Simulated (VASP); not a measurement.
# GaAs, cohesive energy: which settings are enough?

GaAs, F-43m (no. 216), 2 atoms in the cell. R2SCAN; PAW potentials As, Ga_d (PBE set). VASP 6.6.1.

Wanted: cohesive energy within 0.01 eV/atom.

The series start from Cutoff ENCUT (eV): 370; box of the atom (Å): 12; SIGMA of the atom: 0.002; ALGO of the atom: All; k spacing (1/Å): 0.3; SIGMA of the crystal: 0.05; PREC: Accurate; LASPH: .TRUE.. Each series keeps the choices made before it, and each single choice may use up half of a tolerance. Times cover all steps of a run.

## Cutoff ENCUT (eV)

| Cutoff ENCUT (eV) | Cohesive energy (eV/atom) | Time (s) |
|---|---|---|
| 230 | 3.301 | 100 |
| 280 | 3.301 | 235 |
| 330 | 3.302 | 234 |
| 370 | 3.302 | 253 |
| 430 | 3.302 | 423 |
| 525 (reference) | 3.302 | 344 |

## Box of the atom (Å)

| Box of the atom (Å) | Cohesive energy (eV/atom) | Time (s) |
|---|---|---|
| 6 | 3.361 | 48 |
| 8 | 3.314 | 68 |
| 10 | 3.300 | 76 |
| 12 | 3.301 | 100 |
| 15 (reference) | 3.298 | 657 |

## SIGMA of the atom

| SIGMA of the atom | Cohesive energy (eV/atom) | Time (s) |
|---|---|---|
| 0.2 | 3.301 | 364 |
| 0.1 | 3.300 | 194 |
| 0.05 | 3.300 | 177 |
| 0.01 | 3.300 | 94 |
| 0.002 (reference) | 3.300 | 76 |

## ALGO of the atom

| ALGO of the atom | Cohesive energy (eV/atom) | Time (s) |
|---|---|---|
| All | 3.301 | 364 |
| Normal | 3.397 | 140 |
| Normal, gentle mixing | 3.396 | 59 |
| Damped | 3.300 | 186 |

## k spacing (1/Å)

| k spacing (1/Å) | Cohesive energy (eV/atom) | Time (s) |
|---|---|---|
| 0.8 | 3.030 | 183 |
| 0.55 | 3.225 | 185 |
| 0.4 | 3.280 | 184 |
| 0.3 | 3.300 | 186 |
| 0.2 (reference) | 3.306 | 209 |

## SIGMA of the crystal

| SIGMA of the crystal | Cohesive energy (eV/atom) | Time (s) |
|---|---|---|
| 0.2 | 3.306 | 193 |
| 0.1 | 3.306 | 189 |
| 0.05 | 3.306 | 209 |
| 0.01 (reference) | 3.306 | 190 |

## PREC

| PREC | Cohesive energy (eV/atom) | Time (s) |
|---|---|---|
| Accurate | 3.306 | 193 |
| Normal | 3.299 | 255 |

## LASPH

| LASPH | Cohesive energy (eV/atom) | Time (s) |
|---|---|---|
| .TRUE. | 3.306 | 193 |
| .FALSE. | 3.317 | 238 |

## Question

The rows run from the loosest to the tightest (no order: ALGO of the atom, PREC, LASPH). For each series: choose the loosest value from which every tighter one stays within half of the tolerance; where there is no order, keep the first row unless others stay within half of the tolerance and take at least 30 % less time, and then take the fastest.

## Answer

- Cutoff ENCUT (eV): 230
- box of the atom (Å): 10
- SIGMA of the atom: 0.2
- ALGO of the atom: Damped
- k spacing (1/Å): 0.2, the tightest run, since the next looser one is off by more than half of the tolerance (convergence isn't shown beyond it)
- SIGMA of the crystal: 0.2
- PREC: Accurate
- LASPH: .TRUE.

- SIGMA of the atom: taking the looser value saves no time here.
- SIGMA of the crystal: taking the looser value saves no time here.

The choices weren't compared together with a run at all the tightest settings, so their joint error isn't shown.

## The input

INCAR.step1:
```
PREC = Accurate
ENCUT = 230
EDIFF = 1E-6
ISMEAR = 0
SIGMA = 0.2
LREAL = F
LASPH = T
ALGO = Damped
NELM = 300
LWAVE = F
LCHARG = F
METAGGA = R2SCAN
LMIXTAU = T
ISYM = 0
ISPIN = 2
MAGMOM = 3
LMAXMIX = 4
NBANDS = 8
TIME = 0.3
```

INCAR.step2, as INCAR.step1 but for:
```
- MAGMOM = 3
- NBANDS = 8
+ MAGMOM = 1
+ NBANDS = 12
```

INCAR.step3:
```
PREC = Accurate
ENCUT = 230
EDIFF = 1E-6
ISMEAR = 0
SIGMA = 0.2
LREAL = F
LASPH = T
ALGO = Normal
NELM = 120
LWAVE = F
LCHARG = F
METAGGA = R2SCAN
LMIXTAU = T
KPAR = 4
```

KPOINTS.step1:
```
Automatic mesh
0
Gamma
  1 1 1
  0 0 0
```

KPOINTS.step3:
```
Automatic mesh
0
Gamma
  10 10 10
  0 0 0
```

POSCAR.step1:
```
As
1.0
   10.0000000000      0.0000000000      0.0000000000
    0.0000000000     10.4000000000      0.0000000000
    0.0000000000      0.0000000000     10.8000000000
As
1
Direct
    0.5000000000      0.5000000000      0.5000000000
```

POSCAR.step2:
```
Ga
1.0
   10.0000000000      0.0000000000      0.0000000000
    0.0000000000     10.4000000000      0.0000000000
    0.0000000000      0.0000000000     10.8000000000
Ga
1
Direct
    0.5000000000      0.5000000000      0.5000000000
```

POSCAR.step3:
```
GaAs
1.0
    4.0061619606      0.0000000000      0.0000000000
    2.0030809803      3.4694380296      0.0000000000
    2.0030809803      1.1564793432      3.2710175435
As Ga
1 1
Direct
    0.7500000000      0.7500000000      0.7500000000
    0.0000000000      0.0000000000      0.0000000000
```

Commands (each step's output is kept before the next begins):
```
cat potpaw_PBE.64/As/POTCAR > POTCAR
cp INCAR.step1 INCAR
cp KPOINTS.step1 KPOINTS
cp POSCAR.step1 POSCAR
mpirun -np 4 vasp_gam > vasp.out
cat potpaw_PBE.64/Ga_d/POTCAR > POTCAR
rm WAVECAR CHG
cp INCAR.step2 INCAR
cp POSCAR.step2 POSCAR
mpirun -np 4 vasp_gam > vasp.out
cat potpaw_PBE.64/As/POTCAR potpaw_PBE.64/Ga_d/POTCAR > POTCAR
rm WAVECAR CHG
cp INCAR.step3 INCAR
cp KPOINTS.step3 KPOINTS
cp POSCAR.step3 POSCAR
mpirun -np 4 vasp_std > vasp.out
```

Limits: Cutoff errors partly cancel between the atoms and the whole.

The chosen input took VASP 6.6.1 193 s on 4 cores (Intel Xeon Platinum 8488C (Sapphire Rapids)), a shared host.

## An input that fails: atoms smeared 0.5 eV wide, with further changes

It runs to its end, but against the unchanged starting input it is off by 0.038 eV/atom in the cohesive energy.

Changes against the starting input:
```
(steps 1 and 2)
- SIGMA = 0.002
- ALGO = All
- ISYM = 0
- ISEARCH = 1
+ SIGMA = 0.5
+ ALGO = Normal
+ ISYM = 2
```
